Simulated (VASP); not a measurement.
# Li12H2Br11 (a cell with a defect) in VASP: single point with r2SCAN

Aim: the single point of Li12H2Br11 (a cell with a defect) with r2SCAN.

All numbers are computed with VASP 6.6.1; they aren't measurements. Logs are shortened: lines on timing, memory, paths and dates and some standing lists are left out, and cuts for length are marked.

## 1. The cell of the first run

The cell holds a defect, 25 atoms: a = 7.751 Å, b = 7.751 Å, c = 11.626 Å, α = 60.00°, β = 60.00°, γ = 60.00°.

## 2. Single point, r2SCAN, collinear spin

POSCAR reads:

```
Li12H2Br11
1.0
    0.0000000000      5.4806384876      5.4806384876
    5.4806384876      0.0000000000      5.4806384876
    8.2209577314      8.2209577314      0.0000000000
Li Br H
12 11 2
Direct
    0.0042588990     -0.0061075942      0.0048007543
    0.0250215231     -0.0271640282      0.3213567368
    0.0019813606      0.0123955502      0.6700237554
   -0.0006312167      0.5028980091      0.0046285402
   -0.0474229937      0.4572709730      0.3693774615
    0.0062695189      0.5018940263      0.6707981056
    0.5036542252     -0.0018141138      0.0033457925
    0.4976851350      0.0053726094      0.3374130353
    0.4792473518     -0.0274718356      0.6863494696
    0.4988015545      0.5008762202      0.0041783380
    0.5018313815      0.5103686542      0.3390870910
    0.5497161134      0.4568050429      0.6413074733
    0.2351763714      0.2533099718      0.1811272189
    0.2666489060      0.2499859549      0.5056643439
    0.2684392577      0.2524254285      0.8276940387
    0.2626282649      0.7491071905      0.1634355252
    0.2375202035      0.7670664239      0.5019621294
    0.2428635429      0.7473034667      0.8425012036
    0.7572037731      0.2493744695      0.1733440485
    0.7515271294      0.2537770217      0.8421988370
    0.7477458889      0.7573506928      0.1702687677
    0.7520496685      0.7443952748      0.5034944744
    0.7517983134      0.7582750004      0.8306187267
    0.8047119919      0.2549502352      0.5387671178
    0.6987145423      0.3543849081      0.4721333387
```

INCAR.step1 reads:

```
PREC = Accurate
ENCUT = 520
ISMEAR = -1
SIGMA = 0.01
LREAL = Auto
LASPH = T
NELM = 150
ISPIN = 2
MAGMOM = 0 0 0.02 0 0 0 0 0 0 0 0.02 0 0 0.02 0 0 0.02 0 0.01 0.01 0.01 0 0 0.1 0.1
NUPDOWN = 1.0
NBANDS = 80
GGA = PE
ALGO = Normal
EDIFF = 1E-4
LWAVE = T
LCHARG = F
KPAR = 4
```

INCAR.step2 reads:

```
PREC = Accurate
ENCUT = 520
EDIFF = 1E-6
ISMEAR = -1
SIGMA = 0.01
LREAL = Auto
LASPH = T
NELM = 150
ALGO = Normal
ISIF = 2
LWAVE = F
LCHARG = F
ISPIN = 2
MAGMOM = 0 0 0.02 0 0 0 0 0 0 0 0.02 0 0 0.02 0 0 0.02 0 0.01 0.01 0.01 0 0 0.1 0.1
LORBIT = 11
NUPDOWN = 1.0
METAGGA = R2SCAN
LMIXTAU = T
NBANDS = 80
ISTART = 1
KPAR = 4
```

KPOINTS reads:

```
Automatic mesh
0
Gamma
  3 3 3
```

Potentials or basis: VASP PAW PBE potentials, release 64 (Li_sv, Br, H).

Started as:

```console
> cat potpaw_PBE.64/Li_sv/POTCAR potpaw_PBE.64/Br/POTCAR potpaw_PBE.64/H/POTCAR > POTCAR
> cp INCAR.step1 INCAR
> mpirun -np 4 vasp_std > vasp.out
> cp INCAR.step2 INCAR
> mpirun -np 4 vasp_std > vasp.out
```

OUTCAR:

```text
PREC = Accurate
   ENCUT = 520
   EDIFF = 1E-6
   ISMEAR = -1
   LREAL = Auto
   LASPH = T
   NELM = 150
   ISIF = 2
   ISPIN = 2
   LORBIT = 11
   NUPDOWN = 1.0
   METAGGA = R2SCAN
   ISTART = 1

 ion  position               nearest neighbor table
   1  0.004  0.994  0.005-  18 2.69
   2  0.025  0.973  0.321-  16 2.53  17 2.67
   3  0.002  0.012  0.670-
   4  0.999  0.503  0.005-  18 2.67
   5  0.953  0.457  0.369-
   6  0.006  0.502  0.671-
   7  0.504  0.998  0.003-  16 2.69
   8  0.498  0.005  0.337-
   9  0.479  0.973  0.686-  18 2.53  14 2.67  23 2.70
  10  0.499  0.501  0.004-  16 2.67  20 2.69
  11  0.502  0.510  0.339-
  12  0.550  0.457  0.641-  15 2.69
  13  0.235  0.253  0.181-
  14  0.267  0.250  0.506-   9 2.67
  15  0.268  0.252  0.828-  12 2.69
  16  0.263  0.749  0.163-   2 2.53  10 2.67   7 2.69
  17  0.238  0.767  0.502-   2 2.67
  18  0.243  0.747  0.843-   9 2.53   4 2.67   1 2.69
  19  0.757  0.249  0.173-
  20  0.752  0.254  0.842-  10 2.69
  21  0.748  0.757  0.170-
  22  0.752  0.744  0.503-
  23  0.752  0.758  0.831-   9 2.70
  24  0.805  0.255  0.539-
  25  0.699  0.354  0.472-

  LATTYP: Found a face centered orthorhombic cell.
 ALAT       =     7.7507932796
 B/A-ratio  =     1.7320508076
 C/A-ratio  =     2.4494897428

  Lattice vectors:

 A1 = (   8.2209577314,   8.2209577314,   0.0000000000)
 A2 = (   2.7403192438,   8.2209577314,  -5.4806384876)
 A3 = (   0.0000000000,   5.4806384876,   5.4806384876)

Analysis of symmetry for initial positions (statically):
=====================================================================
 Subroutine PRICEL returns:
 Original cell was already a primitive cell.

 Routine SETGRP: Setting up the symmetry group for a
 face centered orthorhombic supercell.

 Subroutine GETGRP returns: Found  1 space group operations
 (whereof  1 operations were pure point group operations)
 out of a pool of  8 trial point group operations.

The static configuration has the point symmetry C_1 .

Analysis of symmetry for dynamics (positions and initial velocities):
=====================================================================
 Subroutine PRICEL returns:
 Original cell was already a primitive cell.

 Routine SETGRP: Setting up the symmetry group for a
 face centered orthorhombic supercell.

 Subroutine GETGRP returns: Found  1 space group operations
 (whereof  1 operations were pure point group operations)
 out of a pool of  8 trial point group operations.

The dynamic configuration has the point symmetry C_1 .

Analysis of structural, dynamic, and magnetic symmetry:
=====================================================================
 Subroutine PRICEL returns:
 Original cell was already a primitive cell.

 Routine SETGRP: Setting up the symmetry group for a
 face centered orthorhombic supercell.

 Subroutine GETGRP returns: Found  1 space group operations
 (whereof  1 operations were pure point group operations)
 out of a pool of  8 trial point group operations.

The overall configuration has the point symmetry C_1 .

 Subroutine INISYM returns: Found  1 space group operations
 (whereof  1 operations are pure point group operations),
 and found     1 'primitive' translations

----------------------------------------------------------------------------------------

                                     Primitive cell

  volume of cell :     493.8724

  direct lattice vectors                    reciprocal lattice vectors
     0.000000000  5.480638488  5.480638488    -0.091230246  0.091230246  0.091230246
     5.480638488  0.000000000  5.480638488     0.091230246 -0.091230246  0.091230246
     8.220957731  8.220957731  0.000000000     0.060820164  0.060820164 -0.060820164

  length of vectors
     7.750793280  7.750793280 11.626189919     0.158015422  0.158015422  0.105343615

[... 93 lines left out ...]
  0.000000  0.333333 -0.333333      2.000000
  0.333333  0.333333  0.333333      2.000000
 -0.333333  0.333333  0.333333      2.000000
 -0.333333  0.333333 -0.333333      2.000000
   k-points           NKPTS =     14   k-points in BZ     NKDIM =     14   number of bands    NBANDS=     80
   number of dos      NEDOS =    301   number of ions     NIONS =     25
   total plane-waves  NPLWV = 324000
   dimension x,y,z NGX =    60 NGY =   60 NGZ =   90
   dimension x,y,z NGXF=   120 NGYF=  120 NGZF=  180
   ions per type =              12  11   2
   NGX,Y,Z   is equivalent  to a cutoff of  12.87, 12.87, 12.87 a.u.
   NGXF,Y,Z  is equivalent  to a cutoff of  25.74, 25.74, 25.74 a.u.
 SYSTEM =  unknown system
   PREC   = accura    normal or accurate (medium, high low for compatibility)
   ISTART =      1    job   : 0-new  1-cont  2-samecut
   ICHARG =      0    charge: 1-file 2-atom 10-const
   ISPIN  =      2    spin polarized calculation?
   LNONCOLLINEAR =      F non collinear calculations
   LSORBIT =      F    spin-orbit coupling
   LASPH  =      T    aspherical Exc in radial PAW
   ENCUT  =  520.0 eV  38.22 Ry    6.18 a.u.  14.41 14.41 21.62*2*pi/ulx,y,z
   NELM   =    150;   NELMIN=  2; NELMDL=  0     # of ELM steps
   EDIFF  = 0.1E-05   stopping-criterion for ELM
   LREAL  =      T    real-space projection
   EDIFFG = 0.1E-04   stopping-criterion for IOM
   NSW    =      0    number of steps for IOM
   IBRION =     -1    ionic relax: 0-MD 1-quasi-New 2-CG
   NFREE  =      0    steps in history (QN), initial steepest desc. (CG)
   ISIF   =      2    stress and relaxation
   ISYM   =      2    0-nonsym 1-usesym 2-fastsym
   POTIM  = 0.5000    time-step for ionic-motion
   TEBEG  =    0.0;   TEEND  =   0.0 temperature during run
   PSTRESS=    0.0 pullay stress
   NELECT =     115.0000    total number of electrons
   NUPDOWN=       1.0000    fix difference up-down
   EMIN   =  10.00;   EMAX   =-10.00  energy-range for DOS
   EFERMI =   0.00;   METHOD = LEGACY
   ISMEAR =    -1;   SIGMA  =   0.01  broadening in eV -4-tet -1-fermi 0-gaus
   EFERMI_NEDOS =   21; number of points for ismear=-14 and -15
   IALGO  =     38    algorithm
   IMIX   =      4    mixing-type and parameters
     AMIX     =   0.40;   BMIX     =  1.00
     AMIX_MAG =   1.60;   BMIX_MAG =  1.00
  volume/ion in A,a.u.               =      19.75       133.31
  Fermi-wavevector in a.u.,A,eV,Ry     =   1.007169  1.903274 13.801617  1.014390
  Thomas-Fermi vector in A             =   2.139958
   LORBIT       =     11    0 simple, 1 ext, 2 COOP (PROOUT), +10 PAW based schemes
   METAGGA = R2SCAN    functional components
   LHFCALC =     F    Hartree Fock is set to
   AEXX    =    0.0000 exact exchange contribution
   IVDW    =     0    specifies the selected vdW correction
   LEPSILON=     F    determine dielectric tensor
   LRPA    =     F    only Hartree local field effects (RPA)
 spin polarized calculation
  energy-cutoff  :      520.00
  volume of cell :      493.87
 maximum number of plane-waves:     13328
 NGX is ok and might be reduce to    60
   NGX = 29   NGY = 29   NGZ = 43

 number of electron     114.9999996 magnetization       1.0000000

 Free energy of the ion-electron system (eV)
  ---------------------------------------------------
  ext. energy  EPLUGINS =         0.00000000
  ---------------------------------------------------
  free energy    TOTEN  =      -218.62603011 eV

  energy without entropy =     -218.62603011  energy(sigma->0) =     -218.62603011

 E-fermi :   0.0665     XC(G=0):  -8.6498

 val. band max:        2.9807655598   @ k =   0.0000   0.0000   0.0000
 cond. band min:       4.4267194463   @ k =  -0.3333   0.0000  -0.3333
 fundamental gap:      1.4459538865
 Fermi energy:         3.3142791283

 spin component 1

 k-point     1 :       0.0000    0.0000    0.0000
  band No.  band energies     occupation
      1     -46.1112      1.00000
      2     -46.1089      1.00000
      3     -46.0931      1.00000
      4     -46.0791      1.00000
      5     -46.0767      1.00000
      6     -46.0497      1.00000
[... 997 lines left out ...]
     68       8.0563      0.00000
     69       8.1701      0.00000
 Fermi energy:         0.0664532411

 spin component 2

 k-point     1 :       0.0000    0.0000    0.0000
  band No.  band energies     occupation
      1     -46.1036      1.00000
      2     -46.1008      1.00000
      3     -46.0924      1.00000
      4     -46.0790      1.00000
      5     -46.0760      1.00000
      6     -46.0484      1.00000
[... 997 lines left out ...]
     68       8.0997      0.00000
     69       8.1917      0.00000
 [bands above 69 left out]

------------------------ aborting loop because EDIFF is reached ----------------------------------------

  FORCE on cell =-STRESS in cart. coord.  units (eV):
  Direction    XX          YY          ZZ          XY          YZ          ZX
  --------------------------------------------------------------------------------------
  -------------------------------------------------------------------------------------
  Total       -1.8185263     -1.8732126     -1.7501681      0.0552906      0.0844820      0.3734871
  in kB       -5.8995032     -6.0769119     -5.6777417      0.1793688      0.2740690      1.2116340
  external PRESSURE =      -5.8847189 kB  Pullay stress =       0.0000000 kB

 VOLUME and BASIS-vectors are now :
 -----------------------------------------------------------------------------
  energy-cutoff  :      520.00
  volume of cell :      493.87
      direct lattice vectors                 reciprocal lattice vectors
     0.000000000  5.480638488  5.480638488    -0.091230246  0.091230246  0.091230246
     5.480638488  0.000000000  5.480638488     0.091230246 -0.091230246  0.091230246
     8.220957731  8.220957731  0.000000000     0.060820164  0.060820164 -0.060820164

 POSITION                                       TOTAL-FORCE (eV/Angst)
 -----------------------------------------------------------------------------------
      5.48663      0.06281      5.47051        -0.003102     -0.003235     -0.006328
      7.97362      2.77899      5.46890         0.001587     -0.001052      0.023620
      5.57617      5.51910      0.07879        -0.006571      0.010132      0.007771
      2.79425      5.51523      8.23338        -0.000292      0.020826     -0.009931
      5.54277      8.25737      7.72687         0.001443     -0.016254     -0.019214
      8.26530      5.54896      2.78506         0.005503      0.024667      0.005678
[... 17 lines left out ...]
      5.82647      8.83952      5.80763         0.008070      0.006523      0.002782
      5.82364      7.71079      5.77166         0.018406     -0.010820      0.014384
 -----------------------------------------------------------------------------------
    total drift:                               -0.073867      0.052692     -0.028066

  FREE ENERGIE OF THE ION-ELECTRON SYSTEM (eV)
  ---------------------------------------------------
  free  energy   TOTEN  =      -218.6260301128 eV

  energy  without entropy=     -218.6260301128  energy(sigma->0) =     -218.62603011

 total charge

# of ion       s       p       d       tot
------------------------------------------
    1        2.002   0.010   0.000   2.012
    2        2.004   0.011   0.000   2.015
    3        2.004   0.011   0.000   2.015
    4        2.002   0.009   0.000   2.011
    5        2.001   0.009   0.000   2.011
    6        2.002   0.010   0.000   2.012
[... 17 lines left out ...]
   24        0.496   0.013   0.000   0.509
   25        0.494   0.013   0.000   0.507
--------------------------------------------------
tot         42.574  37.036   0.054  79.664

 magnetization (x)

# of ion       s       p       d       tot
------------------------------------------
    1        0.000   0.000   0.000   0.000
    2        0.000   0.000   0.000   0.000
    3        0.005   0.003   0.000   0.008
    4        0.000   0.000   0.000   0.000
    5       -0.000   0.001   0.000   0.000
    6        0.000  -0.000   0.000   0.000
[... 17 lines left out ...]
   24        0.109   0.005   0.000   0.114
   25        0.110   0.005   0.000   0.115
--------------------------------------------------
tot          0.238   0.067   0.005   0.310
```

It took 58 min on 4 MPI ranks of AMD EPYC 7R13 (Zen 3), shared host; peak memory 1.5 GiB.

What came out:

```
Free energy                                           : -218.6260 eV
Largest force                                         : 0.043 eV/Å
Net moment                                            : 1.00 μB per cell
Site moments                                          : Li +0.00, +0.01 (each value once); Br -0.00, +0.02, +0.00, +0.01 (each value once); H +0.11, +0.12 μB
Valence electrons inside the program's atomic spheres : Li 2.01, 2.02 (each value once); Br 4.95, 4.96 (each value once); H 0.51
```

Forces on the atoms (eV/Å):
```
Li  -0.003 -0.003 -0.006
Li   0.002 -0.001  0.024
Li  -0.007  0.010  0.008
Li   0.000  0.021 -0.010
Li   0.001 -0.016 -0.019
Li   0.006  0.025  0.006
Li   0.003  0.008 -0.008
Li  -0.029 -0.016 -0.027
Li  -0.014  0.009  0.010
Li   0.022  0.019  0.002
Li  -0.023 -0.011 -0.024
Li  -0.008 -0.017  0.020
Br   0.000 -0.002  0.004
Br   0.003  0.006 -0.003
Br   0.004  0.000 -0.003
Br   0.003 -0.003  0.011
Br  -0.004 -0.012 -0.004
Br   0.012  0.005  0.004
Br  -0.003 -0.002 -0.002
Br   0.007  0.001 -0.002
Br   0.000 -0.010  0.008
Br   0.001 -0.007  0.003
Br   0.002  0.002 -0.009
H    0.008  0.007  0.003
H    0.018 -0.011  0.014
```

Caveat: the cutoff is under 1.25 times the usual one of these potentials, so pressure, stress and relaxed cells hold a basis-set (Pulay) error; the PAW data sets were made with another functional, which shifts forces and pressure a little; the total moment is fixed, so each spin has its own Fermi level and the state may be an excited one.
